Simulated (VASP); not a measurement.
Wanted: the native input for a VASP 6.6.1 run.

```yaml
Task: dielectric tensor
Functional: LDA
Potentials_or_basis: VASP PAW LDA potentials, release 64 (In_d, F)
Cutoff: 520 eV
k_mesh: 6 × 6 × 6
Occupations: gaussian, width 0.02 eV
Spin: no spin polarisation
Ladder: free
Further_INCAR_settings: ALGO = Fast; EDIFF = 1e-08
```

The structure of InF3 lies in POSCAR:

```
InF3
1.0
    2.6021411829      1.5023469124      4.9075061345
   -2.6021411829      1.5023469124      4.9075061345
    0.0000000000     -3.0046938248      4.9075061345
In F
2 6
Direct
    0.5000000000      0.5000000000      0.5000000000
    0.0000000000      0.0000000000      0.0000000000
    0.6042907800      0.8957092200      0.2500000000
    0.1042907800      0.7500000000      0.3957092200
    0.7500000000      0.3957092200      0.1042907800
    0.3957092200      0.1042907800      0.7500000000
    0.2500000000      0.6042907800      0.8957092200
    0.8957092200      0.2500000000      0.6042907800
```

The cell comes from a database or a generator and needn't be the stable form of this composition.

These files were run (other wordings do the same):

INCAR

```
ALGO     = Fast           # electronic algorithm
EDIFF    = 1E-8           # SCF threshold, eV
ENCUT    = 520            # plane-wave cutoff, eV
ISIF     = 2              # what is computed and relaxed
ISMEAR   = 0              # smearing method
KPAR     = 4            
LASPH    = True           # aspherical terms in the spheres
LCHARG   = False          # write CHGCAR
LEPSILON = True           # dielectric tensor by DFPT
LREAL    = False          # projectors in reciprocal space
LWAVE    = False          # write WAVECAR
NELM     = 80             # most SCF steps
PREC     = Accurate       # precision mode
SIGMA    = 0.02           # smearing width, eV
```

KPOINTS

```
k-points
0
Gamma
  6 6 6
```

Potentials or basis: VASP PAW LDA potentials, release 64 (In_d, F).

Launch:

```bash
$ cat potpaw_LDA.64/In_d/POTCAR potpaw_LDA.64/F/POTCAR > POTCAR
$ mpirun -np 4 vasp_std > vasp.out
```

Results of the run:

| Quantity | Value |
| --- | --- |
| Band gap on the k mesh | 4.01 eV, indirect (least direct gap 4.04 eV) |
| Electronic dielectric tensor (diagonal) | 2.40, 2.40, 2.47 |
| Born charges (mean of the diagonal) | In +3.21; F -1.07 e |

Caveat: spin-orbit coupling is left out, which moves the levels of the heavy elements.

It took 17 min on 4 MPI ranks on Intel(R) Xeon(R) Platinum 8259CL CPU @ 2.50GHz (Skylake/Cascade Lake) (shared host), peak memory 0.8 GiB a rank.
